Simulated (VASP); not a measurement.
# YS (I4/mmm) in VASP: a series of runs, part 2 of 2

VASP 6.6.1. The steps go on from the part before.

## Step 4: Single point, r2SCAN (strain -0.015 along x and y, +0.030 along z)

File POSCAR:

```
YS
1.0
    0.0000000000      2.7024952500      2.8259595000
    2.7024952500      0.0000000000      2.8259595000
    2.7024952500      2.7024952500      0.0000000000
Y S
1 1
Direct
    0.5000000000      0.5000000000      0.5000000000
    0.0000000000      0.0000000000      0.0000000000
```

File INCAR.step1:

```
  ALGO = Normal
  EDIFF = 1E-4
  ENCUT = 520
  GGA = PE
  ISMEAR = 0
  LASPH = True
  LCHARG = False
  LREAL = False
  LWAVE = True
  NBANDS = 16
  NELM = 80
  PREC = Accurate
  SIGMA = 0.15
```

File INCAR.step2:

```
  ALGO = Normal
  EDIFF = 1E-7
  ENCUT = 520
  ISIF = 2
  ISMEAR = 0
  ISTART = 1
  LASPH = True
  LCHARG = False
  LMIXTAU = True
  LREAL = False
  LWAVE = False
  METAGGA = R2SCAN
  NBANDS = 16
  NELM = 80
  PREC = Accurate
  SIGMA = 0.15
```

File KPOINTS:

```
k-points
0
Gamma
  16 16 16
```

Potentials or basis: VASP PAW PBE potentials, release 64 (Y_sv, S).

Started as:

```bash
$ cat potpaw_PBE.64/Y_sv/POTCAR potpaw_PBE.64/S/POTCAR > POTCAR
$ cp INCAR.step1 INCAR
$ mpirun -np 1 vasp_std > vasp.out
$ cp INCAR.step2 INCAR
$ mpirun -np 1 vasp_std > vasp.out
```

OUTCAR:

```text
EDIFF = 1E-7
   ENCUT = 520
   ISIF = 2
   ISMEAR = 0
   ISTART = 1
   LASPH = True
   LREAL = False
   METAGGA = R2SCAN
   NELM = 80
   PREC = Accurate

 ion  position               nearest neighbor table
   1  0.500  0.500  0.500-   2 2.70   2 2.70   2 2.70   2 2.70   2 2.83   2 2.83
   2  0.000  0.000  0.000-   1 2.70   1 2.70   1 2.70   1 2.70   1 2.83   1 2.83

  LATTYP: Found a body centered tetragonal cell.
 ALAT       =     3.8219054348
 C/A-ratio  =     1.4788223038

  Lattice vectors:

 A1 = (  -2.7024952500,   0.0000000000,   2.8259595000)
 A2 = (   2.7024952500,   0.0000000000,   2.8259595000)
 A3 = (   0.0000000000,   2.7024952500,  -2.8259595000)

Analysis of symmetry for initial positions (statically):
=====================================================================
 Subroutine PRICEL returns:
 Original cell was already a primitive cell.

 Routine SETGRP: Setting up the symmetry group for a
 body centered tetragonal supercell.

 Subroutine GETGRP returns: Found 16 space group operations
 (whereof 16 operations were pure point group operations)
 out of a pool of 16 trial point group operations.

The static configuration has the point symmetry D_4h.

Analysis of symmetry for dynamics (positions and initial velocities):
=====================================================================
 Subroutine PRICEL returns:
 Original cell was already a primitive cell.

 Routine SETGRP: Setting up the symmetry group for a
 body centered tetragonal supercell.

 Subroutine GETGRP returns: Found 16 space group operations
 (whereof 16 operations were pure point group operations)
 out of a pool of 16 trial point group operations.

The dynamic configuration has the point symmetry D_4h.

 Subroutine INISYM returns: Found 16 space group operations
 (whereof 16 operations are pure point group operations),
 and found     1 'primitive' translations

----------------------------------------------------------------------------------------

                                     Primitive cell

[... 106 lines left out ...]
   EFERMI_NEDOS =   21; number of points for ismear=-14 and -15
   IALGO  =     38    algorithm
   IMIX   =      4    mixing-type and parameters
     AMIX     =   0.40;   BMIX     =  1.00
     AMIX_MAG =   1.60;   BMIX_MAG =  1.00
  volume/ion in A,a.u.               =      20.64       139.28
  Fermi-wavevector in a.u.,A,eV,Ry     =   1.218005  2.301696 20.184747  1.483537
  Thomas-Fermi vector in A             =   2.353307
   LORBIT       =      0    0 simple, 1 ext, 2 COOP (PROOUT), +10 PAW based schemes
   METAGGA = R2SCAN    functional components
   LHFCALC =     F    Hartree Fock is set to
   AEXX    =    0.0000 exact exchange contribution
   IVDW    =     0    specifies the selected vdW correction
   LEPSILON=     F    determine dielectric tensor
   LRPA    =     F    only Hartree local field effects (RPA)
 non-spin polarized calculation
 Gauss-broadening in eV      SIGMA  =   0.15
  energy-cutoff  :      520.00
  volume of cell :       41.28
 maximum number of plane-waves:      1131
 NGX is ok and might be reduce to    30
   NGX = 15   NGY = 15   NGZ = 15

 number of electron      17.0000000 magnetization

 Free energy of the ion-electron system (eV)
  ---------------------------------------------------
  ext. energy  EPLUGINS =         0.00000000
  ---------------------------------------------------
  free energy    TOTEN  =       -32.79618636 eV

  energy without entropy =      -32.78650207  energy(sigma->0) =      -32.79134422

 E-fermi :   7.1531     XC(G=0): -11.0643

 val. band max:        7.1513498914   @ k =  -0.0625  -0.0000   0.0625
 cond. band min:       7.1553213365   @ k =  -0.1875   0.3750   0.1875
 fundamental gap:      0.0039714451
 Fermi energy:         7.1530663745

 k-point     1 :       0.0000    0.0000    0.0000
  band No.  band energies     occupation
      1     -37.9608      2.00000
      2     -17.2486      2.00000
      3     -17.2414      2.00000
      4     -17.2414      2.00000
      5      -8.9683      2.00000
      6       3.1199      2.00000
[... 433 lines left out ...]
      3     -17.2574      2.00000
      4     -17.2400      2.00000
      5      -8.8350      2.00000
      6       2.6280      2.00000
[... 8 lines left out ...]
     15      14.8328      0.00000
     16      18.9146      0.00000

 [... further k-points ...]
[... 5 lines left out ...]
  --------------------------------------------------------------------------------------
  -------------------------------------------------------------------------------------
  Total        1.5475968      1.5475968     -0.9974774      0.0000000      0.0000000     -0.0000000
  in kB       60.0679207     60.0679207    -38.7157642      0.0000000      0.0000000     -0.0000000
  external PRESSURE =      27.1400257 kB  Pullay stress =       0.0000000 kB

 VOLUME and BASIS-vectors are now :
 -----------------------------------------------------------------------------
  energy-cutoff  :      520.00
  volume of cell :       41.28
      direct lattice vectors                 reciprocal lattice vectors
     0.000000000  2.702495250  2.825959500    -0.185014201  0.185014201  0.176931057
     2.702495250  0.000000000  2.825959500     0.185014201 -0.185014201  0.176931057
     2.702495250  2.702495250  0.000000000     0.185014201  0.185014201 -0.176931057

 POSITION                                       TOTAL-FORCE (eV/Angst)
 -----------------------------------------------------------------------------------
      2.70250      2.70250      2.82596         0.000000      0.000000      0.000000
      0.00000      0.00000      0.00000         0.000000      0.000000      0.000000
 -----------------------------------------------------------------------------------
    total drift:                                0.000000     -0.000000      0.000000

  FREE ENERGIE OF THE ION-ELECTRON SYSTEM (eV)
  ---------------------------------------------------
  free  energy   TOTEN  =       -32.7961863619 eV

  energy  without entropy=      -32.7865020684  energy(sigma->0) =      -32.79134422
```

OSZICAR.step1:

```text
N       E                     dE             d eps       ncg     rms          rms(c)
DAV:   1     0.591313465917E+02    0.59131E+02   -0.77907E+03 11176   0.956E+02
DAV:   2    -0.113337874198E+02   -0.70465E+02   -0.66304E+02 15000   0.213E+02
DAV:   3    -0.152715919640E+02   -0.39378E+01   -0.39107E+01 17688   0.376E+01
DAV:   4    -0.153673901795E+02   -0.95798E-01   -0.95768E-01 13544   0.541E+00
DAV:   5    -0.153691978542E+02   -0.18077E-02   -0.18076E-02 15944   0.620E-01    0.266E+01
DAV:   6    -0.146181338010E+02    0.75106E+00   -0.10351E+00 13576   0.639E+00    0.196E+01
DAV:   7    -0.145707915577E+02    0.47342E-01   -0.42646E-01 16856   0.411E+00    0.662E+00
DAV:   8    -0.145599296311E+02    0.10862E-01   -0.87655E-02 13432   0.183E+00    0.564E-01
DAV:   9    -0.145590086812E+02    0.92095E-03   -0.67643E-03 12928   0.533E-01    0.195E-01
DAV:  10    -0.145588829646E+02    0.12572E-03   -0.43847E-04 13760   0.179E-01    0.145E-01
DAV:  11    -0.145588944308E+02   -0.11466E-04   -0.10607E-04  8808   0.781E-02
   1 F= -.14558894E+02 E0= -.14553828E+02  d E =-.101338E-01
```

It took 7.6 min on 1 thread of Intel Xeon 6975P-C (Granite Rapids), shared host; peak memory 0.38 GiB.

Results:

- Free energy: -32.7962 eV
- Pressure: 2.7 GPa
- Band gap on the k mesh: zero (an odd number of electrons rules out a gap without spin polarisation)

Stress tensor (GPa, compression positive):
```
 6.01  0.00  0.00
 0.00  6.01  0.00
 0.00  0.00 -3.87
```

Caveat: the cell differs from its parent crystal (strain -0.015 along x and y, +0.030 along z); the stress differs along the axes, from -4 to 6 GPa; the PAW data sets were made with another functional, which shifts forces and pressure a little; an odd number of electrons without spin polarisation forces a metal; a magnetic or distorted state may lie lower.

## Step 5: The runs side by side

```tsv
cell	gap on the mesh (eV)	pressure (GPa)
a = 3.968, b = 3.968, c = 3.997 Å, angles 59.8, 59.8, 60.5°, 2 atoms	none	-4.7
a = 3.851, b = 3.851, c = 3.880 Å, angles 59.8, 59.8, 60.5°, 2 atoms	none	3.9
a = 3.910, b = 3.910, c = 3.822 Å, angles 60.7, 60.7, 58.5°, 2 atoms	none	2.7
```

Alike in all rows: task single point; level r2SCAN; potentials or basis VASP PAW PBE potentials, release 64 (Y_sv, S); no spin polarisation; k mesh 16 × 16 × 16; cutoff (eV) 520; smearing gaussian 0.15 eV.

Caveats: the PAW data sets were made with another functional, which shifts forces and pressure a little; an odd number of electrons without spin polarisation forces a metal; a magnetic or distorted state may lie lower; the cell stands under tension (at least some runs); the cell stands under pressure (at least some runs); the stress differs along the axes, from -4 to 6 GPa (at least some runs).

Absolute energies hang on the potentials; compare differences alone.
